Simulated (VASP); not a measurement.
# LaS2 (P4/nmm) in VASP: a series of runs, part 2 of 2

VASP 6.6.1.

## 3. Single point, PBEsol

This run uses another cell than the first one, of 21.75 Å³/atom, 1.021 times its volume.

Contents of INCAR:

```
SYSTEM = LaS2
PREC = Accurate
ENCUT = 520
EDIFF = 1E-7
ISMEAR = 1
SIGMA = 0.1
LREAL = .FALSE.
LASPH = .TRUE.
NELM = 100
ALGO = Normal
ISIF = 2
LWAVE = .FALSE.
LCHARG = .FALSE.
GGA = PS
NBANDS = 32
```

Contents of KPOINTS:

```
regular mesh
0
G
  4 4 2
  0 0 0
```

Contents of POSCAR:

```
LaS2
1.0
    3.9818474197      0.0000000000      0.0000000000
    0.0000000000      3.9818474197      0.0000000000
    0.0000000000      0.0000000000      8.2294323138
La S
2 4
Direct
    0.0000000000      0.5000000000      0.7244275860
    0.5000000000      0.0000000000      0.2755724140
    0.0000000000      0.5000000000      0.3648950457
    0.5000000000      0.0000000000      0.6351049543
    0.0000000000      0.0000000000      0.0000000000
    0.5000000000      0.5000000000      0.0000000000
```

Potentials or basis: VASP PAW PBE potentials, release 64 (La, S).

Launch:

```sh
$ cat potpaw_PBE.64/La/POTCAR potpaw_PBE.64/S/POTCAR > POTCAR
$ mpirun -np 1 vasp_std > vasp.out
```

OUTCAR:

```text
SYSTEM = LaS2
   PREC = Accurate
   ENCUT = 520
   EDIFF = 1E-7
   ISMEAR = 1
   LREAL = .FALSE.
   LASPH = .TRUE.
   NELM = 100
   ISIF = 2
   GGA = PS

 ion  position               nearest neighbor table
   1  0.000  0.500  0.724-   4 2.91   4 2.91   4 2.91   4 2.91   3 2.96   5 3.02   6 3.02   6 3.02
                             5 3.02
   2  0.500  0.000  0.276-   3 2.91   3 2.91   3 2.91   3 2.91   4 2.96   6 3.02   6 3.02   5 3.02
                             5 3.02
   3  0.000  0.500  0.365-   2 2.91   2 2.91   2 2.91   2 2.91   1 2.96
   4  0.500  0.000  0.635-   1 2.91   1 2.91   1 2.91   1 2.91   2 2.96
   5  0.000  0.000  0.000-   1 3.02   2 3.02   1 3.02   2 3.02
   6  0.500  0.500  0.000-   1 3.02   2 3.02   2 3.02   1 3.02

  LATTYP: Found a simple tetragonal cell.
 ALAT       =     3.9818474197
 C/A-ratio  =     2.0667372318

  Lattice vectors:

 A1 = (   3.9818474197,   0.0000000000,   0.0000000000)
 A2 = (   0.0000000000,   3.9818474197,   0.0000000000)
 A3 = (   0.0000000000,   0.0000000000,   8.2294323138)

Analysis of symmetry for initial positions (statically):
=====================================================================
 Subroutine PRICEL returns:
 Original cell was already a primitive cell.

 Routine SETGRP: Setting up the symmetry group for a
 simple tetragonal supercell.

 Subroutine GETGRP returns: Found 16 space group operations
 (whereof  8 operations were pure point group operations)
 out of a pool of 16 trial point group operations.

The static configuration has the point symmetry D_2d.
 The point group associated with its full space group is D_4h.

Analysis of symmetry for dynamics (positions and initial velocities):
=====================================================================
 Subroutine PRICEL returns:
 Original cell was already a primitive cell.

 Routine SETGRP: Setting up the symmetry group for a
 simple tetragonal supercell.

 Subroutine GETGRP returns: Found 16 space group operations
 (whereof  8 operations were pure point group operations)
 out of a pool of 16 trial point group operations.

The dynamic configuration has the point symmetry D_2d.
 The point group associated with its full space group is D_4h.

 Subroutine INISYM returns: Found 16 space group operations
 (whereof  8 operations are pure point group operations),
 and found     1 'primitive' translations

----------------------------------------------------------------------------------------

                                     Primitive cell

  volume of cell :     130.4785

  direct lattice vectors                    reciprocal lattice vectors
     3.981847420  0.000000000  0.000000000     0.251139708  0.000000000  0.000000000
     0.000000000  3.981847420  0.000000000     0.000000000  0.251139708  0.000000000
     0.000000000  0.000000000  8.229432314     0.000000000  0.000000000  0.121515065

  length of vectors
     3.981847420  3.981847420  8.229432314     0.251139708  0.251139708  0.121515065

  position of ions in fractional coordinates (direct lattice)
     0.000000000  0.500000000  0.724427586
     0.500000000  0.000000000  0.275572414
     0.000000000  0.500000000  0.364895046
     0.500000000  0.000000000  0.635104954
     0.000000000  0.000000000  0.000000000
     0.500000000  0.500000000  0.000000000
[... 42 lines left out ...]
  0.500000  0.250000  0.000000      4.000000
  0.500000  0.500000  0.000000      1.000000
  0.000000  0.000000  0.500000      1.000000
  0.250000  0.000000  0.500000      4.000000
  0.500000  0.000000  0.500000      2.000000
  0.250000  0.250000  0.500000      4.000000
  0.500000  0.250000  0.500000      4.000000
  0.500000  0.500000  0.500000      1.000000
   k-points           NKPTS =     12   k-points in BZ     NKDIM =     12   number of bands    NBANDS=     32
   number of dos      NEDOS =    301   number of ions     NIONS =      6
   total plane-waves  NPLWV =  57600
   dimension x,y,z NGX =    30 NGY =   30 NGZ =   64
   dimension x,y,z NGXF=    60 NGYF=   60 NGZF=  128
   ions per type =               2   4
   NGX,Y,Z   is equivalent  to a cutoff of  12.53, 12.53, 12.93 a.u.
   NGXF,Y,Z  is equivalent  to a cutoff of  25.05, 25.05, 25.86 a.u.
 SYSTEM =  LaS2
   PREC   = accura    normal or accurate (medium, high low for compatibility)
   ISTART =      0    job   : 0-new  1-cont  2-samecut
   ICHARG =      2    charge: 1-file 2-atom 10-const
   ISPIN  =      1    spin polarized calculation?
   LNONCOLLINEAR =      F non collinear calculations
   LSORBIT =      F    spin-orbit coupling
   LASPH  =      T    aspherical Exc in radial PAW
   ENCUT  =  520.0 eV  38.22 Ry    6.18 a.u.   7.40  7.40 15.30*2*pi/ulx,y,z
   NELM   =    100;   NELMIN=  2; NELMDL= -5     # of ELM steps
   EDIFF  = 0.1E-06   stopping-criterion for ELM
   LREAL  =      F    real-space projection
   EDIFFG = 0.1E-05   stopping-criterion for IOM
   NSW    =      0    number of steps for IOM
   IBRION =     -1    ionic relax: 0-MD 1-quasi-New 2-CG
   NFREE  =      0    steps in history (QN), initial steepest desc. (CG)
   ISIF   =      2    stress and relaxation
   ISYM   =      2    0-nonsym 1-usesym 2-fastsym
   POTIM  = 0.5000    time-step for ionic-motion
   TEBEG  =    0.0;   TEEND  =   0.0 temperature during run
   PSTRESS=    0.0 pullay stress
   NELECT =      46.0000    total number of electrons
   NUPDOWN=      -1.0000    fix difference up-down
   EMIN   =  10.00;   EMAX   =-10.00  energy-range for DOS
   EFERMI =   0.00;   METHOD = LEGACY
   ISMEAR =     1;   SIGMA  =   0.10  broadening in eV -4-tet -1-fermi 0-gaus
   EFERMI_NEDOS =   21; number of points for ismear=-14 and -15
   IALGO  =     38    algorithm
   IMIX   =      4    mixing-type and parameters
     AMIX     =   0.40;   BMIX     =  1.00
     AMIX_MAG =   1.60;   BMIX_MAG =  1.00
  volume/ion in A,a.u.               =      21.75       146.75
  Fermi-wavevector in a.u.,A,eV,Ry     =   1.156506  2.185479 18.197863  1.337505
  Thomas-Fermi vector in A             =   2.293125
   LORBIT       =      0    0 simple, 1 ext, 2 COOP (PROOUT), +10 PAW based schemes
   GGA     = PS    functional components
   LHFCALC =     F    Hartree Fock is set to
   AEXX    =    0.0000 exact exchange contribution
   IVDW    =     0    specifies the selected vdW correction
   LEPSILON=     F    determine dielectric tensor
   LRPA    =     F    only Hartree local field effects (RPA)
 non-spin polarized calculation
 Methfessel and Paxton  Order N= 1 SIGMA  =   0.10
  energy-cutoff  :      520.00
  volume of cell :      130.48
 maximum number of plane-waves:      3558
 NGX is ok and might be reduce to    30
   NGX = 15   NGY = 15   NGZ = 31

 number of electron      46.0000002 magnetization

 Free energy of the ion-electron system (eV)
  ---------------------------------------------------
  ext. energy  EPLUGINS =         0.00000000
  ---------------------------------------------------
  free energy    TOTEN  =       -39.26418300 eV

  energy without entropy =      -39.26553368  energy(sigma->0) =      -39.26463322

 E-fermi :   7.3945     XC(G=0): -10.5087

 val. band max:        7.3122142458   @ k =   0.2500   0.0000   0.5000
 cond. band min:       7.5666713408   @ k =   0.0000   0.0000   0.0000
 fundamental gap:      0.2544570950
 Fermi energy:         7.3944683927

 k-point     1 :       0.0000    0.0000    0.0000
  band No.  band energies     occupation
      1     -24.4724      2.00000
      2     -24.4539      2.00000
      3      -9.0945      2.00000
      4      -8.2632      2.00000
      5      -8.1281      2.00000
      6      -8.1281      2.00000
[... 409 lines left out ...]
     31      10.3975      0.00000
     32      10.3975      0.00000

------------------------ aborting loop because EDIFF is reached ----------------------------------------

  FORCE on cell =-STRESS in cart. coord.  units (eV):
  Direction    XX          YY          ZZ          XY          YZ          ZX
  --------------------------------------------------------------------------------------
  -------------------------------------------------------------------------------------
  Total       -0.0326793     -0.0326793     -0.0524884      0.0000000      0.0000000     -0.0000000
  in kB       -0.4012771     -0.4012771     -0.6445177      0.0000000      0.0000000     -0.0000000
  external PRESSURE =      -0.4823573 kB  Pullay stress =       0.0000000 kB

 VOLUME and BASIS-vectors are now :
 -----------------------------------------------------------------------------
  energy-cutoff  :      520.00
  volume of cell :      130.48
      direct lattice vectors                 reciprocal lattice vectors
     3.981847420  0.000000000  0.000000000     0.251139708  0.000000000  0.000000000
     0.000000000  3.981847420  0.000000000     0.000000000  0.251139708  0.000000000
     0.000000000  0.000000000  8.229432314     0.000000000  0.000000000  0.121515065

 POSITION                                       TOTAL-FORCE (eV/Angst)
 -----------------------------------------------------------------------------------
      0.00000      1.99092      5.96163         0.000000      0.000000      0.008901
      1.99092      0.00000      2.26780        -0.000000      0.000000     -0.008901
      0.00000      1.99092      3.00288        -0.000000      0.000000     -0.000810
      1.99092      0.00000      5.22655         0.000000      0.000000      0.000810
      0.00000      0.00000      0.00000        -0.000000     -0.000000     -0.000000
      1.99092      1.99092      0.00000        -0.000000      0.000000     -0.000000
 -----------------------------------------------------------------------------------
    total drift:                                0.000000      0.000000     -0.000000

  FREE ENERGIE OF THE ION-ELECTRON SYSTEM (eV)
  ---------------------------------------------------
  free  energy   TOTEN  =       -39.2641829966 eV

  energy  without entropy=      -39.2655336801  energy(sigma->0) =      -39.26463322
```

Run time: 77 s. Hardware: 1 thread of Intel Xeon 6975P-C, shared host; peak memory 0.25 GiB.

Results:

| Property | Result |
| --- | --- |
| Free energy | -39.2642 eV |
| Pressure | 0.0 GPa |
| Largest force | 0.009 eV/Å |
| Band gap on the k mesh | zero (band 23 reaches 9.34 eV, above the bottom of band 24 at 5.74 eV) |

Forces on the atoms (eV/Å):
```
La   0.000  0.000  0.009
La   0.000  0.000 -0.009
S    0.000  0.000 -0.001
S    0.000  0.000  0.001
S    0.000  0.000  0.000
S    0.000  0.000  0.000
```

Caveat: the k points lie up to 0.39 Å⁻¹ apart; the PAW data sets were made with another functional, which shifts forces and pressure a little; spin-orbit coupling is left out, which moves the levels of the heavy elements.

## 4. Single point, BLYP+D3(BJ)

This run uses another cell than the first one, of 22.33 Å³/atom, 1.049 times its volume.

Contents of INCAR:

```
PREC = Accurate
ENCUT = 520
EDIFF = 1E-6
ISMEAR = 1
SIGMA = 0.1
LREAL = False
LASPH = True
NELM = 80
ALGO = Normal
ISIF = 2
LWAVE = False
LCHARG = True
GGA = B5
ALDAX = 1.0
AGGAX = 1.0
AGGAC = 1.0
ALDAC = 0.0
IVDW = 12
VDW_S6 = 1.0
VDW_S8 = 2.6996
VDW_A1 = 0.4298
VDW_A2 = 4.2359
LELF = True
LVHAR = True
NBANDS = 32
```

Contents of KPOINTS:

```
regular mesh
0
Gamma
  4 4 2
```

Contents of POSCAR:

```
LaS2
1.0
    4.0190991956      0.0000000000      0.0000000000
    0.0000000000      4.0190991956      0.0000000000
    0.0000000000      0.0000000000      8.2954758712
La S
2 4
Direct
    0.0000000000      0.5000000000      0.7242199892
    0.5000000000      0.0000000000      0.2757800108
    0.0000000000      0.5000000000      0.3660997724
    0.5000000000      0.0000000000      0.6339002276
    0.0000000000      0.0000000000      0.0000000000
    0.5000000000      0.5000000000      0.0000000000
```

Launch:

```sh
$ cat potpaw_PBE.64/La/POTCAR potpaw_PBE.64/S/POTCAR > POTCAR
$ mpirun -np 1 vasp_std > vasp.out
```

Run time: 2.2 min. Hardware: 1 thread of Intel Xeon 6975P-C, shared host; peak memory 0.26 GiB.

It converged, with:

| Quantity | Value |
| --- | --- |
| Free energy | -38.6965 eV |
| Pressure | -0.2 GPa |
| Band gap on the k mesh | zero (band 23 reaches 9.36 eV, above the bottom of band 24 at 6.00 eV) |
| Dispersion energy per atom | -0.926 eV |

Levels at points of the mesh, in eV from the Fermi level:
| k point | band 20 | band 21 | band 22 | band 23 | band 24 | band 25 |
| --- | --- | --- | --- | --- | --- | --- |
| (0.00, 0.00, 0.00) | -1.19 | -1.19 | -0.42 | 0.51 | 0.91 | 0.91 |
| (0.50, 0.00, 0.00) | -2.19 | -2.04 | -2.04 | -1.61 | -1.61 | 2.37 |
| (0.50, 0.50, 0.00) | -2.28 | -1.38 | -1.38 | 1.75 | 1.75 | 2.32 |
| (0.00, 0.00, 0.50) | -1.45 | -1.13 | -1.13 | 0.91 | 0.91 | 1.07 |
| (0.50, 0.00, 0.50) | -2.15 | -2.04 | -2.04 | -1.15 | -1.15 | 2.37 |
| (0.50, 0.50, 0.50) | -1.82 | -1.38 | -1.38 | 1.75 | 1.75 | 2.37 |

Caveat: the k points lie up to 0.39 Å⁻¹ apart; the PAW data sets were made with another functional, which shifts forces and pressure a little; spin-orbit coupling is left out, which moves the levels of the heavy elements; pairwise dispersion overbinds metals, which lowers pressure and volume.

## 5. The runs side by side

| level | potentials or basis | cell | gap on the mesh (eV) | pressure (GPa) |
| --- | --- | --- | --- | --- |
| LDA | VASP PAW LDA potentials, release 64 (La, S) | a = 3.955, b = 3.955, c = 8.165 Å, 6 atoms | none | -0.1 |
| PBEsol | VASP PAW PBE potentials, release 64 (La, S) | a = 3.982, b = 3.982, c = 8.229 Å, 6 atoms | none | 0.0 |
| BLYP+D3(BJ) | VASP PAW PBE potentials, release 64 (La, S) | a = 4.019, b = 4.019, c = 8.295 Å, 6 atoms | none | -0.2 |

Alike in all rows: task single point; no spin polarisation; k mesh 4 × 4 × 2; cutoff (eV) 520; smearing methfessel-paxton 0.1 eV.

Caveats: all runs use coarse meshes; spin-orbit coupling is left out, which moves the levels of the heavy elements; the PAW data sets were made with another functional, which shifts forces and pressure a little (some runs); pairwise dispersion overbinds metals, which lowers pressure and volume (some runs).

Absolute energies hang on the potentials; compare differences alone.
